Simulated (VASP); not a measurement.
# Tl2SnCl6 (P1) in VASP: a series of runs, part 2 of 2

VASP 6.6.1. Earlier steps stand in the parts before.

## 3. Single point, PBEsol

Contents of INCAR:

```
ALGO = Normal
EDIFF = 1E-6
ENCUT = 520
GGA = PS
ISIF = 2
ISMEAR = 0
LASPH = True
LCHARG = False
LREAL = False
LWAVE = False
NBANDS = 51
NELM = 100
PREC = Accurate
SIGMA = 0.1
```

Contents of KPOINTS:

```
k-points
0
Gamma
  3 3 3
```

Contents of POSCAR:

```
Tl2SnCl6
1.0
    0.0000000000      5.0374560000      5.0374560000
    5.0374560000      0.0000000000      5.0374560000
    5.0374560000      5.0374560000      0.0000000000
Sn Tl Cl
1 2 6
Direct
    0.0003948422      0.0055438698     -0.0118514187
    0.2592430584      0.2439655056      0.2341492412
    0.7570107808      0.7406817052      0.7559548907
    0.7320199918      0.2414898512      0.2439877390
    0.2040480354      0.7668630753      0.2881325415
    0.1973239071      0.7705434052      0.7572354974
    0.7802203136      0.2881973560      0.7282865597
    0.2286647268      0.2354385825      0.8405116591
    0.7626925178      0.7674167278      0.2385855082
```

Potentials or basis: VASP PAW PBE potentials, release 64 (Sn_d, Tl_d, Cl).

Started as:

```sh
cat potpaw_PBE.64/Sn_d/POTCAR potpaw_PBE.64/Tl_d/POTCAR potpaw_PBE.64/Cl/POTCAR > POTCAR
mpirun -np 1 vasp_std > vasp.out
```

OUTCAR:

```text
EDIFF = 1E-6
   ENCUT = 520
   GGA = PS
   ISIF = 2
   ISMEAR = 0
   LASPH = True
   LREAL = False
   NELM = 100
   PREC = Accurate

 ion  position               nearest neighbor table
   1  0.000  0.006  0.988-   6 2.36   8 2.38   9 2.40   7 2.44   4 2.48   5 2.56
   2  0.259  0.244  0.234-   8 2.95   4 3.39
   3  0.757  0.741  0.756-   7 3.24   6 3.25   5 3.26
   4  0.732  0.241  0.244-   1 2.48   2 3.39
   5  0.204  0.767  0.288-   1 2.56   3 3.26
   6  0.197  0.771  0.757-   1 2.36   3 3.25
   7  0.780  0.288  0.728-   1 2.44   3 3.24
   8  0.229  0.235  0.841-   1 2.38   2 2.95
   9  0.763  0.767  0.239-   1 2.40

  LATTYP: Found a face centered cubic cell.
 ALAT       =    10.0749120000

  Lattice vectors:

 A1 = (   0.0000000000,   5.0374560000,   5.0374560000)
 A2 = (   5.0374560000,   0.0000000000,   5.0374560000)
 A3 = (   5.0374560000,   5.0374560000,   0.0000000000)

Analysis of symmetry for initial positions (statically):
=====================================================================
 Subroutine PRICEL returns:
 Original cell was already a primitive cell.

 Routine SETGRP: Setting up the symmetry group for a
 face centered cubic supercell.

 Subroutine GETGRP returns: Found  1 space group operations
 (whereof  1 operations were pure point group operations)
 out of a pool of 48 trial point group operations.

The static configuration has the point symmetry C_1 .

Analysis of symmetry for dynamics (positions and initial velocities):
=====================================================================
 Subroutine PRICEL returns:
 Original cell was already a primitive cell.

 Routine SETGRP: Setting up the symmetry group for a
 face centered cubic supercell.

[... 130 lines left out ...]
  Thomas-Fermi vector in A             =   2.257267
   LORBIT       =      0    0 simple, 1 ext, 2 COOP (PROOUT), +10 PAW based schemes
   GGA     = PS    functional components
   LHFCALC =     F    Hartree Fock is set to
   AEXX    =    0.0000 exact exchange contribution
   IVDW    =     0    specifies the selected vdW correction
   LEPSILON=     F    determine dielectric tensor
   LRPA    =     F    only Hartree local field effects (RPA)
 non-spin polarized calculation
 Gauss-broadening in eV      SIGMA  =   0.10
  energy-cutoff  :      520.00
  volume of cell :      255.66
 maximum number of plane-waves:      6895
 NGX is ok and might be reduce to    54
   NGX = 27   NGY = 27   NGZ = 27

 number of electron      81.9999998 magnetization

 Free energy of the ion-electron system (eV)
  ---------------------------------------------------
  ext. energy  EPLUGINS =         0.00000000
  ---------------------------------------------------
  free energy    TOTEN  =       -29.99854975 eV

  energy without entropy =      -29.99854975  energy(sigma->0) =      -29.99854975

 E-fermi :   1.6164     XC(G=0):  -8.7396

 val. band max:        1.0943849067   @ k =   0.3333   0.3333   0.0000
 cond. band min:       3.4358460315   @ k =   0.0000   0.0000   0.0000
 fundamental gap:      2.3414611247
 Fermi energy:         1.6164361839

 k-point     1 :       0.0000    0.0000    0.0000
  band No.  band energies     occupation
      1     -19.5446      2.00000
      2     -19.4968      2.00000
      3     -19.3615      2.00000
      4     -19.3502      2.00000
      5     -19.3378      2.00000
      6     -13.3690      2.00000
[... 745 lines left out ...]
     50       8.4142      0.00000
     51       8.7569      0.00000

------------------------ aborting loop because EDIFF is reached ----------------------------------------

  FORCE on cell =-STRESS in cart. coord.  units (eV):
  Direction    XX          YY          ZZ          XY          YZ          ZX
  --------------------------------------------------------------------------------------
  -------------------------------------------------------------------------------------
  Total        1.0542678     -0.9779655      1.8390240     -0.1704142      0.5159322     -0.4569243
  in kB        6.6069000     -6.1287277     11.5248207     -1.0679538      3.2332511     -2.8634593
  external PRESSURE =       4.0009977 kB  Pullay stress =       0.0000000 kB

 VOLUME and BASIS-vectors are now :
 -----------------------------------------------------------------------------
  energy-cutoff  :      520.00
  volume of cell :      255.66
      direct lattice vectors                 reciprocal lattice vectors
     0.000000000  5.037456000  5.037456000    -0.099256450  0.099256450  0.099256450
     5.037456000  0.000000000  5.037456000     0.099256450 -0.099256450  0.099256450
     5.037456000  5.037456000  0.000000000     0.099256450  0.099256450 -0.099256450

 POSITION                                       TOTAL-FORCE (eV/Angst)
 -----------------------------------------------------------------------------------
      5.00568      4.97974      0.02992         1.368707      0.574320     -0.550583
      2.40848      2.48544      2.53489         0.191769      0.214149     -0.047882
      7.53924      7.62150      7.54456        -0.060176     -0.026499      0.023448
      2.44557      4.91660      4.90401         0.225730     -0.098816     -0.035057
      5.31449      2.47934      4.89092        -0.397724     -0.317640      0.016686
      7.69612      4.80855      4.87559        -0.546261      0.320808      0.432876
      5.12049      7.59904      5.38211        -0.095046     -0.047755     -0.086640
      5.42005      5.38593      2.33790        -0.621055     -0.306128      0.835986
      5.06769      5.04389      7.70786        -0.065944     -0.312438     -0.588834
 -----------------------------------------------------------------------------------
    total drift:                               -0.000341      0.000327      0.000138

  FREE ENERGIE OF THE ION-ELECTRON SYSTEM (eV)
  ---------------------------------------------------
  free  energy   TOTEN  =       -29.9985497542 eV

  energy  without entropy=      -29.9985497542  energy(sigma->0) =      -29.99854975
```

OSZICAR:

```text
N       E                     dE             d eps       ncg     rms          rms(c)
DAV:   1     0.759344283271E+03    0.75934E+03   -0.37331E+04  1428   0.158E+03
DAV:   2     0.781960171053E+02   -0.68115E+03   -0.65072E+03  1604   0.384E+02
DAV:   3    -0.258203286776E+02   -0.10402E+03   -0.10098E+03  1713   0.142E+02
DAV:   4    -0.311807255852E+02   -0.53604E+01   -0.53138E+01  1576   0.354E+01
DAV:   5    -0.313482860301E+02   -0.16756E+00   -0.16715E+00  1816   0.659E+00    0.110E+01
DAV:   6    -0.301359510301E+02    0.12123E+01   -0.18006E+00  1979   0.109E+01    0.747E+00
DAV:   7    -0.300062213606E+02    0.12973E+00   -0.97709E-01  1789   0.459E+00    0.242E+00
DAV:   8    -0.299993785512E+02    0.68428E-02   -0.14259E-01  1755   0.215E+00    0.102E+00
DAV:   9    -0.299982152983E+02    0.11633E-02   -0.12621E-02  1917   0.749E-01    0.244E-01
DAV:  10    -0.299983590322E+02   -0.14373E-03   -0.15100E-03  1579   0.155E-01    0.152E-01
DAV:  11    -0.299985351174E+02   -0.17609E-03   -0.37774E-04  1549   0.101E-01    0.304E-02
DAV:  12    -0.299985471136E+02   -0.11996E-04   -0.60760E-05  1884   0.372E-02    0.182E-02
DAV:  13    -0.299985493410E+02   -0.22274E-05   -0.11229E-05  1550   0.151E-02    0.684E-03
DAV:  14    -0.299985497542E+02   -0.41320E-06   -0.26424E-06  1403   0.834E-03
   1 F= -.29998550E+02 E0= -.29998550E+02  d E =-.761996E-14
```

It took 3.2 min on 1 thread of AMD EPYC 9R45 (Zen 5), shared host; peak memory 0.46 GiB.

What came out:

```yaml
Free_energy: -29.9985 eV
Pressure: 0.4 GPa
Largest_force: 1.583 eV/Å
Band_gap_on_the_k_mesh: 2.34 eV (least direct gap 2.35 eV)
```

Forces in eV/Å, atoms in the order of the input:
```
Sn   1.369  0.574 -0.551
Tl   0.192  0.214 -0.048
Tl  -0.060 -0.026  0.023
Cl   0.226 -0.099 -0.035
Cl  -0.398 -0.318  0.017
Cl  -0.546  0.321  0.433
Cl  -0.095 -0.048 -0.087
Cl  -0.621 -0.306  0.836
Cl  -0.066 -0.312 -0.589
```

Caveat: the PAW data sets were made with another functional, which shifts forces and pressure a little; spin-orbit coupling is left out, which moves the levels of the heavy elements. As with any semilocal functional, this PBEsol gap is likely too small.

## 4. Single point, PBEsol

Contents of INCAR:

```
PREC = Accurate
ENCUT = 520
EDIFF = 1E-6
ISMEAR = 0
SIGMA = 0.1
LREAL = F
LASPH = T
NELM = 80
ALGO = Normal
ISIF = 2
LWAVE = F
LCHARG = F
GGA = PS
NBANDS = 51
```

Contents of KPOINTS:

```
Automatic mesh
0
Gamma
  3 3 3
```

Contents of POSCAR:

```
Tl2SnCl6
1.0
    0.0000000000      5.0374560000      5.0374560000
    5.0374560000      0.0000000000      5.0374560000
    5.0374560000      5.0374560000      0.0000000000
Sn Tl Cl
1 2 6
Direct
   -0.0018439863      0.0084790815     -0.0129081028
    0.2636670176      0.2409924772      0.2269490791
    0.7604522997      0.7361805245      0.7587133267
    0.7158134979      0.2444666514      0.2475424103
    0.1877196545      0.7693350572      0.3074672017
    0.1852516429      0.7721528486      0.7512017971
    0.7887851527      0.3115075348      0.7118697414
    0.2311779001      0.2374235130      0.8679757203
    0.7583719838      0.7683244280      0.2398286953
```

Started as:

```sh
cat potpaw_PBE.64/Sn_d/POTCAR potpaw_PBE.64/Tl_d/POTCAR potpaw_PBE.64/Cl/POTCAR > POTCAR
mpirun -np 1 vasp_std > vasp.out
```

It took 3.2 min on 1 thread of AMD EPYC 9R45 (Zen 5), shared host; peak memory 0.46 GiB.

It converged, with:

| Item | Value |
| --- | --- |
| Free energy | -29.6196 eV |
| Pressure | 0.0 GPa |
| Largest force | 1.604 eV/Å |
| Band gap on the k mesh | 1.82 eV (least direct gap 1.84 eV) |

Forces in eV/Å, atoms in the order of the input:
```
Sn   1.409  0.461 -0.446
Tl   0.680  0.714 -0.044
Tl   0.012 -0.092 -0.004
Cl  -0.058 -0.087  0.099
Cl  -0.558 -0.564  0.104
Cl   0.079  0.498  0.625
Cl  -0.195  0.458 -0.225
Cl  -1.250 -0.985  0.199
Cl  -0.118 -0.402 -0.308
```

Stress tensor (GPa, compression positive):
```
 0.37  0.35 -0.26
 0.35 -0.68  0.51
-0.26  0.51  0.44
```

Levels at points of the mesh, in eV from the valence-band top:
| k point | band 39 | band 40 | band 41 | band 42 | band 43 | band 44 |
| --- | --- | --- | --- | --- | --- | --- |
| (0.00, 0.00, 0.00) | -0.23 | -0.09 | -0.02 | 1.82 | 5.35 | 5.75 |

Caveat: the PAW data sets were made with another functional, which shifts forces and pressure a little; spin-orbit coupling is left out, which moves the levels of the heavy elements. A hybrid or GW would open this gap; PBEsol tends to underestimate it.

## 5. The runs side by side

| cell | gap on the mesh (eV) | pressure (GPa) | largest force (eV/Å) |
| --- | --- | --- | --- |
| as given, atomic positions A | 2.71 | 0.6 | 1.09 |
| as given, atomic positions B | 2.34 | 0.4 | 1.58 |
| as given, atomic positions C | 1.82 | 0.0 | 1.60 |

Alike in all rows: task single point; level PBEsol; potentials or basis VASP PAW PBE potentials, release 64 (Sn_d, Tl_d, Cl); no spin polarisation; k mesh 3 × 3 × 3; cutoff (eV) 520; smearing gaussian 0.1 eV.

Caveats: the PAW data sets were made with another functional, which shifts forces and pressure a little; spin-orbit coupling is left out, which moves the levels of the heavy elements.

Total energies depend on the potentials used, so only differences within one code and one set of settings carry meaning.
